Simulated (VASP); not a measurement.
# TaRh3 (Pm-3m) in VASP: further runs

The runs below take TaRh3 through single point, with r2SCAN.

Program: VASP 6.6.1. These are calculated values, not measurements. Logs are shortened: lines on timing, memory, paths and dates and some standing lists are left out, and cuts for length are marked.

## Step 1: The cell of the first run

The structure is cubic, space group Pm-3m (No. 221). The conventional cell has a = 3.868 Å, b = 3.868 Å, c = 3.868 Å, α = 90.00°, β = 90.00°, γ = 90.00°. Ta (site symmetry m-3m) has 12 Rh at 2.74 Å within 3.6 Å. Within 3.6 Å of Rh (site symmetry 4/mmm) lie 4 Ta at 2.74 Å and 8 Rh at 2.74 Å.

## Step 2: Single point, r2SCAN

File POSCAR:

```
TaRh3
1.0
    3.8684978565      0.0000000000      0.0000000000
    0.0000000000      3.8684978565      0.0000000000
    0.0000000000      0.0000000000      3.8684978565
Ta Rh
1 3
Direct
    0.0000000000      0.0000000000      0.0000000000
    0.0000000000      0.5000000000      0.5000000000
    0.5000000000      0.0000000000      0.5000000000
    0.5000000000      0.5000000000      0.0000000000
```

File INCAR.step1:

```
ALGO     = Normal         # electronic algorithm
EDIFF    = 1E-5           # SCF threshold, eV
ENCUT    = 680            # plane-wave cutoff, eV
GGA      = PE             # functional
GGA_COMPAT= False        
ISMEAR   = 0              # smearing method
LASPH    = True           # aspherical terms in the spheres
LCHARG   = False          # write CHGCAR
LREAL    = False          # projectors in reciprocal space
LWAVE    = True           # write WAVECAR
NBANDS   = 40             # bands
NELM     = 120            # most SCF steps
PREC     = Accurate       # precision mode
SIGMA    = 0.1            # smearing width, eV
```

File INCAR.step2:

```
ALGO     = Normal         # electronic algorithm
EDIFF    = 1E-6           # SCF threshold, eV
ENCUT    = 680            # plane-wave cutoff, eV
GGA_COMPAT= False        
ISIF     = 2              # what is computed and relaxed
ISMEAR   = 0              # smearing method
ISTART   = 1            
LASPH    = True           # aspherical terms in the spheres
LCHARG   = True           # write CHGCAR
LELF     = True           # ELF
LMIXTAU  = True         
LREAL    = False          # projectors in reciprocal space
LVHAR    = True         
LWAVE    = False          # write WAVECAR
METAGGA  = R2SCAN         # meta-GGA
NBANDS   = 40             # bands
NELM     = 120            # most SCF steps
PREC     = Accurate       # precision mode
SIGMA    = 0.1            # smearing width, eV
```

File KPOINTS:

```
k-points
0
Gamma
  12 12 12
```

Potentials or basis: VASP PAW PBE potentials, release 64 (Ta_sv_GW, Rh_sv_GW).

Launch:

```sh
> cat potpaw_PBE.64/Ta_sv_GW/POTCAR potpaw_PBE.64/Rh_sv_GW/POTCAR > POTCAR
> cp INCAR.step1 INCAR
> mpirun -np 1 vasp_std > vasp.out
> cp INCAR.step2 INCAR
> mpirun -np 1 vasp_std > vasp.out
```

OUTCAR:

```text
EDIFF = 1E-6
   ENCUT = 680
   ISIF = 2
   ISMEAR = 0
   ISTART = 1
   LASPH = True
   LREAL = False
   METAGGA = R2SCAN
   NELM = 120
   PREC = Accurate

 ion  position               nearest neighbor table
   1  0.000  0.000  0.000-   2 2.74   3 2.74   4 2.74   2 2.74   3 2.74   2 2.74   4 2.74   2 2.74
                             3 2.74   4 2.74   3 2.74   4 2.74
   2  0.000  0.500  0.500-   1 2.74   1 2.74   1 2.74   1 2.74
   3  0.500  0.000  0.500-   1 2.74   1 2.74   1 2.74   1 2.74
   4  0.500  0.500  0.000-   1 2.74   1 2.74   1 2.74   1 2.74

  LATTYP: Found a simple cubic cell.
 ALAT       =     3.8684978565

  Lattice vectors:

 A1 = (   3.8684978565,   0.0000000000,   0.0000000000)
 A2 = (   0.0000000000,   3.8684978565,   0.0000000000)
 A3 = (   0.0000000000,   0.0000000000,   3.8684978565)

Analysis of symmetry for initial positions (statically):
=====================================================================
 Subroutine PRICEL returns:
 Original cell was already a primitive cell.

 Routine SETGRP: Setting up the symmetry group for a
 simple cubic supercell.

 Subroutine GETGRP returns: Found 48 space group operations
 (whereof 48 operations were pure point group operations)
 out of a pool of 48 trial point group operations.

The static configuration has the point symmetry O_h .

Analysis of symmetry for dynamics (positions and initial velocities):
=====================================================================
 Subroutine PRICEL returns:
 Original cell was already a primitive cell.

 Routine SETGRP: Setting up the symmetry group for a
 simple cubic supercell.

 Subroutine GETGRP returns: Found 48 space group operations
 (whereof 48 operations were pure point group operations)
 out of a pool of 48 trial point group operations.

The dynamic configuration has the point symmetry O_h .

 Subroutine INISYM returns: Found 48 space group operations
 (whereof 48 operations are pure point group operations),
 and found     1 'primitive' translations

----------------------------------------------------------------------------------------

                                     Primitive cell

  volume of cell :      57.8931

  direct lattice vectors                    reciprocal lattice vectors
     3.868497856  0.000000000  0.000000000     0.258498269  0.000000000  0.000000000
     0.000000000  3.868497856  0.000000000     0.000000000  0.258498269  0.000000000
     0.000000000  0.000000000  3.868497856     0.000000000  0.000000000  0.258498269

  length of vectors
     3.868497856  3.868497856  3.868497856     0.258498269  0.258498269  0.258498269

  position of ions in fractional coordinates (direct lattice)
     0.000000000  0.000000000  0.000000000
     0.000000000  0.500000000  0.500000000
     0.500000000  0.000000000  0.500000000
     0.500000000  0.500000000  0.000000000

  ion indices of the primitive-cell ions
   primitive index   ion index
                 1           1
                 2           2
                 3           3
                 4           4

----------------------------------------------------------------------------------------

 KPOINTS: k-points

Automatic generation of k-mesh.
 Grid dimensions read from file:
 generate k-points for:   12   12   12

 Generating k-lattice:

  Cartesian coordinates                     Fractional coordinates (reciprocal lattice)
     0.021541522  0.000000000  0.000000000     0.083333333  0.000000000  0.000000000
     0.000000000  0.021541522  0.000000000     0.000000000  0.083333333  0.000000000
     0.000000000  0.000000000  0.021541522     0.000000000  0.000000000  0.083333333

  Length of vectors
     0.021541522  0.021541522  0.021541522

  Shift w.r.t. Gamma in fractional coordinates (k-lattice)
     0.000000000  0.000000000  0.000000000

 Subroutine IBZKPT returns following result:
 ===========================================

 Found     84 irreducible k-points:

 Following reciprocal coordinates:
            Coordinates               Weight
  0.000000  0.000000  0.000000      1.000000
  0.083333  0.000000  0.000000      6.000000
  0.166667  0.000000  0.000000      6.000000
  0.250000  0.000000  0.000000      6.000000
  0.333333  0.000000  0.000000      6.000000
  0.416667  0.000000  0.000000      6.000000
[... 16 lines left out ...]
  0.333333  0.333333  0.000000     12.000000
  0.416667  0.333333  0.000000     24.000000
 [... further k-points ...]
   k-points           NKPTS =     84   k-points in BZ     NKDIM =     84   number of bands    NBANDS=     40
   number of dos      NEDOS =    301   number of ions     NIONS =      4
   total plane-waves  NPLWV =  46656
   dimension x,y,z NGX =    36 NGY =   36 NGZ =   36
   dimension x,y,z NGXF=    72 NGYF=   72 NGZF=   72
   ions per type =               1   3
   NGX,Y,Z   is equivalent  to a cutoff of  15.47, 15.47, 15.47 a.u.
   NGXF,Y,Z  is equivalent  to a cutoff of  30.94, 30.94, 30.94 a.u.
 SYSTEM =  unknown system
   PREC   = accura    normal or accurate (medium, high low for compatibility)
   ISTART =      1    job   : 0-new  1-cont  2-samecut
   ICHARG =      0    charge: 1-file 2-atom 10-const
   ISPIN  =      1    spin polarized calculation?
   LNONCOLLINEAR =      F non collinear calculations
   LSORBIT =      F    spin-orbit coupling
   LASPH  =      T    aspherical Exc in radial PAW
   ENCUT  =  680.0 eV  49.98 Ry    7.07 a.u.   8.23  8.23  8.23*2*pi/ulx,y,z
   NELM   =    120;   NELMIN=  2; NELMDL=  0     # of ELM steps
   EDIFF  = 0.1E-05   stopping-criterion for ELM
   LREAL  =      F    real-space projection
[... 7 lines left out ...]
   TEBEG  =    0.0;   TEEND  =   0.0 temperature during run
   PSTRESS=    0.0 pullay stress
   NELECT =      64.0000    total number of electrons
   NUPDOWN=      -1.0000    fix difference up-down
   EMIN   =  10.00;   EMAX   =-10.00  energy-range for DOS
   EFERMI =   0.00;   METHOD = LEGACY
   ISMEAR =     0;   SIGMA  =   0.10  broadening in eV -4-tet -1-fermi 0-gaus
   EFERMI_NEDOS =   21; number of points for ismear=-14 and -15
   IALGO  =     38    algorithm
   IMIX   =      4    mixing-type and parameters
     AMIX     =   0.40;   BMIX     =  1.00
     AMIX_MAG =   1.60;   BMIX_MAG =  1.00
  volume/ion in A,a.u.               =      14.47        97.67
  Fermi-wavevector in a.u.,A,eV,Ry     =   1.692749  3.198831 38.986104  2.865398
  Thomas-Fermi vector in A             =   2.774279
   LORBIT       =      0    0 simple, 1 ext, 2 COOP (PROOUT), +10 PAW based schemes
   METAGGA = R2SCAN    functional components
   LHFCALC =     F    Hartree Fock is set to
   AEXX    =    0.0000 exact exchange contribution
   IVDW    =     0    specifies the selected vdW correction
   LEPSILON=     F    determine dielectric tensor
   LRPA    =     F    only Hartree local field effects (RPA)
 non-spin polarized calculation
 Gauss-broadening in eV      SIGMA  =   0.10
  energy-cutoff  :      680.00
  volume of cell :       57.89
 maximum number of plane-waves:      2360
 NGX is ok and might be reduce to    36
   NGX = 17   NGY = 17   NGZ = 17

 number of electron      64.0000001 magnetization

 Free energy of the ion-electron system (eV)
  ---------------------------------------------------
  ext. energy  EPLUGINS =         0.00000000
  ---------------------------------------------------
  free energy    TOTEN  =      -123.54842520 eV

  energy without entropy =     -123.53834404  energy(sigma->0) =     -123.54338462

 E-fermi :  11.0815     XC(G=0): -15.1290

 val. band max:       11.0606183158   @ k =   0.1667   0.0000   0.0000
 cond. band min:      11.0922524260   @ k =   0.4167   0.2500   0.0833
 fundamental gap:      0.0316341102
 Fermi energy:        11.0815111083

 k-point     1 :       0.0000    0.0000    0.0000
  band No.  band energies     occupation
      1     -69.8318      2.00000
      2     -69.7313      2.00000
      3     -69.7313      2.00000
      4     -59.4385      2.00000
      5     -37.0934      2.00000
      6     -37.0934      2.00000
[... 32 lines left out ...]
     39      15.6818      0.00000
     40      15.6818      0.00000

 k-point     2 :       0.0833    0.0000    0.0000
  band No.  band energies     occupation
      1     -69.8303      2.00000
      2     -69.7328      2.00000
      3     -69.7312      2.00000
      4     -59.4386      2.00000
      5     -37.0889      2.00000
      6     -37.0889      2.00000
[... 32 lines left out ...]
     39      16.1444      0.00000
     40      16.1444      0.00000

 k-point     3 :       0.1667    0.0000    0.0000
  band No.  band energies     occupation
      1     -69.8259      2.00000
      2     -69.7372      2.00000
      3     -69.7312      2.00000
      4     -59.4387      2.00000
      5     -37.0758      2.00000
      6     -37.0758      2.00000
[... 32 lines left out ...]
     39      17.0977      0.00000
     40      17.0977      0.00000

 k-point     4 :       0.2500    0.0000    0.0000
  band No.  band energies     occupation
      1     -69.8189      2.00000
      2     -69.7440      2.00000
      3     -69.7311      2.00000
      4     -59.4388      2.00000
      5     -37.0559      2.00000
      6     -37.0559      2.00000
[... 32 lines left out ...]
     39      18.2122      0.00000
     40      18.2122      0.00000
[... 772 lines left out ...]
     39      18.0177      0.00000
     40      18.8626      0.00000

 k-point    23 :       0.3333    0.3333    0.0000
  band No.  band energies     occupation
      1     -69.7927      2.00000
      2     -69.7561      2.00000
      3     -69.7446      2.00000
      4     -59.4389      2.00000
      5     -37.0632      2.00000
      6     -36.9699      2.00000
[... 32 lines left out ...]
     39      16.8257      0.00000
     40      18.8753      0.00000

 k-point    24 :       0.4167    0.3333    0.0000
  band No.  band energies     occupation
      1     -69.7853      2.00000
      2     -69.7610      2.00000
      3     -69.7470      2.00000
      4     -59.4389      2.00000
      5     -37.0630      2.00000
      6     -36.9844      2.00000
[... 32 lines left out ...]
     39      16.9540      0.00000
     40      18.3502      0.00000

 [... further k-points ...]

------------------------ aborting loop because EDIFF is reached ----------------------------------------

  FORCE on cell =-STRESS in cart. coord.  units (eV):
  Direction    XX          YY          ZZ          XY          YZ          ZX
  --------------------------------------------------------------------------------------
  -------------------------------------------------------------------------------------
  Total       -0.4245328     -0.4245328     -0.4245328     -0.0000000      0.0000000     -0.0000000
  in kB      -11.7488346    -11.7488346    -11.7488346     -0.0000000      0.0000000     -0.0000000
  external PRESSURE =     -11.7488346 kB  Pullay stress =       0.0000000 kB

 VOLUME and BASIS-vectors are now :
 -----------------------------------------------------------------------------
  energy-cutoff  :      680.00
  volume of cell :       57.89
      direct lattice vectors                 reciprocal lattice vectors
     3.868497856  0.000000000  0.000000000     0.258498269  0.000000000  0.000000000
     0.000000000  3.868497856  0.000000000     0.000000000  0.258498269  0.000000000
     0.000000000  0.000000000  3.868497856     0.000000000  0.000000000  0.258498269

 POSITION                                       TOTAL-FORCE (eV/Angst)
 -----------------------------------------------------------------------------------
      0.00000      0.00000      0.00000         0.000000      0.000000      0.000000
      0.00000      1.93425      1.93425         0.000000      0.000000      0.000000
      1.93425      0.00000      1.93425         0.000000      0.000000      0.000000
      1.93425      1.93425      0.00000         0.000000      0.000000      0.000000
 -----------------------------------------------------------------------------------
    total drift:                                0.000000      0.000000      0.000000

  FREE ENERGIE OF THE ION-ELECTRON SYSTEM (eV)
  ---------------------------------------------------
  free  energy   TOTEN  =      -123.5484252038 eV

  energy  without entropy=     -123.5383440436  energy(sigma->0) =     -123.54338462
```

Run time: 16 min. Hardware: 1 thread of Intel Xeon 6975P-C (Granite Rapids), shared host; peak memory 0.43 GiB.

What came out:

```yaml
Free_energy: -123.5484 eV
Pressure: -1.2 GPa
Band_gap_on_the_k_mesh: zero (bands 32 and 33 overlap by 2.02 eV)
```

Caveat: the PAW data sets were made with another functional, which shifts forces and pressure a little; spin-orbit coupling is left out, which moves the levels of the heavy elements.

[end of part 1 of 2]

The gap in the log of VASP goes by the Fermi energy; the results here count the filled bands.